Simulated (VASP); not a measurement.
# TiTc (Pm-3m) in VASP: single point with PBEsol

Aim: the single point of TiTc with PBEsol.

All numbers are computed with VASP 6.6.1; they aren't measurements. Logs are shortened: lines on timing, memory, paths and dates and some standing lists are left out, and cuts for length are marked.

## Step 1: The cell of the first run

The structure is cubic, space group Pm-3m (No. 221). Conventional cell: a = 3.151 Å, b = 3.151 Å, c = 3.151 Å, α = 90.00°, β = 90.00°, γ = 90.00°. Within 3.6 Å of Ti (site symmetry m-3m) lie 8 Tc at 2.73 Å and 6 Ti at 3.15 Å. Tc (site symmetry m-3m) has 8 Ti at 2.73 Å and 6 Tc at 3.15 Å within 3.6 Å.

## Step 2: Single point, PBEsol (15.64 Å³/atom)

INCAR

```
SYSTEM = TiTc
PREC = Accurate
ENCUT = 520
EDIFF = 1E-7
ISMEAR = -1
SIGMA = 0.08
LREAL = .FALSE.
LASPH = .TRUE.
NELM = 60
ALGO = Normal
ISIF = 2
LWAVE = .FALSE.
LCHARG = .FALSE.
GGA = PS
NBANDS = 20
```

KPOINTS

```
regular mesh
0
G
  12 12 12
  0 0 0
```

POSCAR

```
TiTc
1.0
    3.1509257459      0.0000000000      0.0000000000
    0.0000000000      3.1509257459      0.0000000000
    0.0000000000      0.0000000000      3.1509257459
Ti Tc
1 1
Direct
    0.5000000000      0.5000000000      0.5000000000
    0.0000000000      0.0000000000      0.0000000000
```

Potentials or basis: VASP PAW PBE potentials, release 64 (Ti_sv, Tc_pv).

Started as:

```bash
$ cat potpaw_PBE.64/Ti_sv/POTCAR potpaw_PBE.64/Tc_pv/POTCAR > POTCAR
$ mpirun -np 1 vasp_std > vasp.out
```

OUTCAR:

```text
SYSTEM = TiTc
   PREC = Accurate
   ENCUT = 520
   EDIFF = 1E-7
   ISMEAR = -1
   LREAL = .FALSE.
   LASPH = .TRUE.
   NELM = 60
   ISIF = 2
   GGA = PS

 ion  position               nearest neighbor table
   1  0.500  0.500  0.500-   2 2.73   2 2.73   2 2.73   2 2.73   2 2.73   2 2.73   2 2.73   2 2.73

   2  0.000  0.000  0.000-   1 2.73   1 2.73   1 2.73   1 2.73   1 2.73   1 2.73   1 2.73   1 2.73

  LATTYP: Found a simple cubic cell.
 ALAT       =     3.1509257459

  Lattice vectors:

 A1 = (   3.1509257459,   0.0000000000,   0.0000000000)
 A2 = (   0.0000000000,   3.1509257459,   0.0000000000)
 A3 = (   0.0000000000,   0.0000000000,   3.1509257459)

Analysis of symmetry for initial positions (statically):
=====================================================================
 Subroutine PRICEL returns:
 Original cell was already a primitive cell.

 Routine SETGRP: Setting up the symmetry group for a
 simple cubic supercell.

 Subroutine GETGRP returns: Found 48 space group operations
 (whereof 48 operations were pure point group operations)
 out of a pool of 48 trial point group operations.

The static configuration has the point symmetry O_h .

Analysis of symmetry for dynamics (positions and initial velocities):
=====================================================================
 Subroutine PRICEL returns:
 Original cell was already a primitive cell.

 Routine SETGRP: Setting up the symmetry group for a
 simple cubic supercell.

 Subroutine GETGRP returns: Found 48 space group operations
 (whereof 48 operations were pure point group operations)
 out of a pool of 48 trial point group operations.

The dynamic configuration has the point symmetry O_h .

 Subroutine INISYM returns: Found 48 space group operations
 (whereof 48 operations are pure point group operations),
 and found     1 'primitive' translations

----------------------------------------------------------------------------------------

                                     Primitive cell

  volume of cell :      31.2834

  direct lattice vectors                    reciprocal lattice vectors
     3.150925746  0.000000000  0.000000000     0.317367047  0.000000000  0.000000000
     0.000000000  3.150925746  0.000000000     0.000000000  0.317367047  0.000000000
     0.000000000  0.000000000  3.150925746     0.000000000  0.000000000  0.317367047

  length of vectors
[... 78 lines left out ...]
   LSORBIT =      F    spin-orbit coupling
   LASPH  =      T    aspherical Exc in radial PAW
   ENCUT  =  520.0 eV  38.22 Ry    6.18 a.u.   5.86  5.86  5.86*2*pi/ulx,y,z
   NELM   =     60;   NELMIN=  2; NELMDL= -5     # of ELM steps
   EDIFF  = 0.1E-06   stopping-criterion for ELM
   LREAL  =      F    real-space projection
   EDIFFG = 0.1E-05   stopping-criterion for IOM
   NSW    =      0    number of steps for IOM
   IBRION =     -1    ionic relax: 0-MD 1-quasi-New 2-CG
   NFREE  =      0    steps in history (QN), initial steepest desc. (CG)
   ISIF   =      2    stress and relaxation
   ISYM   =      2    0-nonsym 1-usesym 2-fastsym
   POTIM  = 0.5000    time-step for ionic-motion
   TEBEG  =    0.0;   TEEND  =   0.0 temperature during run
   PSTRESS=    0.0 pullay stress
   NELECT =      25.0000    total number of electrons
   NUPDOWN=      -1.0000    fix difference up-down
   EMIN   =  10.00;   EMAX   =-10.00  energy-range for DOS
   EFERMI =   0.00;   METHOD = LEGACY
   ISMEAR =    -1;   SIGMA  =   0.08  broadening in eV -4-tet -1-fermi 0-gaus
   EFERMI_NEDOS =   21; number of points for ismear=-14 and -15
   IALGO  =     38    algorithm
   IMIX   =      4    mixing-type and parameters
     AMIX     =   0.40;   BMIX     =  1.00
     AMIX_MAG =   1.60;   BMIX_MAG =  1.00
  volume/ion in A,a.u.               =      15.64       105.56
  Fermi-wavevector in a.u.,A,eV,Ry     =   1.519206  2.870883 31.402067  2.307987
  Thomas-Fermi vector in A             =   2.628223
   LORBIT       =      0    0 simple, 1 ext, 2 COOP (PROOUT), +10 PAW based schemes
   GGA     = PS    functional components
   LHFCALC =     F    Hartree Fock is set to
   AEXX    =    0.0000 exact exchange contribution
   IVDW    =     0    specifies the selected vdW correction
   LEPSILON=     F    determine dielectric tensor
   LRPA    =     F    only Hartree local field effects (RPA)
 non-spin polarized calculation
  energy-cutoff  :      520.00
  volume of cell :       31.28
 maximum number of plane-waves:       868
 NGX is ok and might be reduce to    24
   NGX = 11   NGY = 11   NGZ = 11

 number of electron      24.9999992 magnetization

 Free energy of the ion-electron system (eV)
  ---------------------------------------------------
  ext. energy  EPLUGINS =         0.00000000
  ---------------------------------------------------
  free energy    TOTEN  =       -20.47751907 eV

  energy without entropy =      -20.44214260  energy(sigma->0) =      -20.45983084

 E-fermi :   9.8174     XC(G=0): -12.7883

 val. band max:        9.8162702194   @ k =   0.1667   0.0000   0.0000
 cond. band min:       9.8353319092   @ k =   0.5000   0.3333   0.2500
 fundamental gap:      0.0190616898
 Fermi energy:         9.8173983007

 k-point     1 :       0.0000    0.0000    0.0000
  band No.  band energies     occupation
      1     -46.3469      2.00000
      2     -28.2268      2.00000
      3     -28.2268      2.00000
      4     -28.2268      2.00000
      5     -22.5873      2.00000
      6     -22.5873      2.00000
[... 541 lines left out ...]
     19      14.5031      0.00000
     20      20.2884      0.00000

 [... further k-points ...]

------------------------ aborting loop because EDIFF is reached ----------------------------------------

  FORCE on cell =-STRESS in cart. coord.  units (eV):
  Direction    XX          YY          ZZ          XY          YZ          ZX
  --------------------------------------------------------------------------------------
  -------------------------------------------------------------------------------------
  Total       -2.9363699     -2.9363699     -2.9363699      0.0000000      0.0000000      0.0000000
  in kB     -150.3858035   -150.3858035   -150.3858035      0.0000000      0.0000000      0.0000000
  external PRESSURE =    -150.3858035 kB  Pullay stress =       0.0000000 kB

 VOLUME and BASIS-vectors are now :
 -----------------------------------------------------------------------------
  energy-cutoff  :      520.00
  volume of cell :       31.28
      direct lattice vectors                 reciprocal lattice vectors
     3.150925746  0.000000000  0.000000000     0.317367047  0.000000000  0.000000000
     0.000000000  3.150925746  0.000000000     0.000000000  0.317367047  0.000000000
     0.000000000  0.000000000  3.150925746     0.000000000  0.000000000  0.317367047

 POSITION                                       TOTAL-FORCE (eV/Angst)
 -----------------------------------------------------------------------------------
      1.57546      1.57546      1.57546         0.000000      0.000000      0.000000
      0.00000      0.00000      0.00000         0.000000      0.000000      0.000000
 -----------------------------------------------------------------------------------
    total drift:                                0.000000      0.000000     -0.000000

  FREE ENERGIE OF THE ION-ELECTRON SYSTEM (eV)
  ---------------------------------------------------
  free  energy   TOTEN  =       -20.4775190739 eV

  energy  without entropy=      -20.4421425972  energy(sigma->0) =      -20.45983084
```

stdout:

```text
POSCAR found type information on POSCAR TiTc
 POSCAR found :  2 types and       2 ions
 scaLAPACK will be used
 -----------------------------------------------------------------------------
|                                                                             |
|                                                                             |
|     You enforced a specific xc type in the INCAR file but a different       |
|     I HOPE YOU KNOW WHAT YOU ARE DOING!                                     |
|                                                                             |
 -----------------------------------------------------------------------------

 LDA part: xc-table for (Slater+PW92), standard interpolation
 POSCAR, INCAR and KPOINTS ok, starting setup
 FFT: planning ... GRIDC
 FFT: planning ... GRID_SOFT
 FFT: planning ... GRID
 WAVECAR not read
 entering main loop
```

Wall time 19 s (1 thread of Intel Xeon Platinum 8559C (Emerald Rapids), shared host); peak memory 0.17 GiB.

What came out:

```yaml
Free_energy: -20.4775 eV
Pressure: -15.0 GPa
Band_gap_on_the_k_mesh: zero (an odd number of electrons rules out a gap without spin polarisation)
```

Caveat: the cell stands under tension; the PAW data sets were made with another functional, which shifts forces and pressure a little.
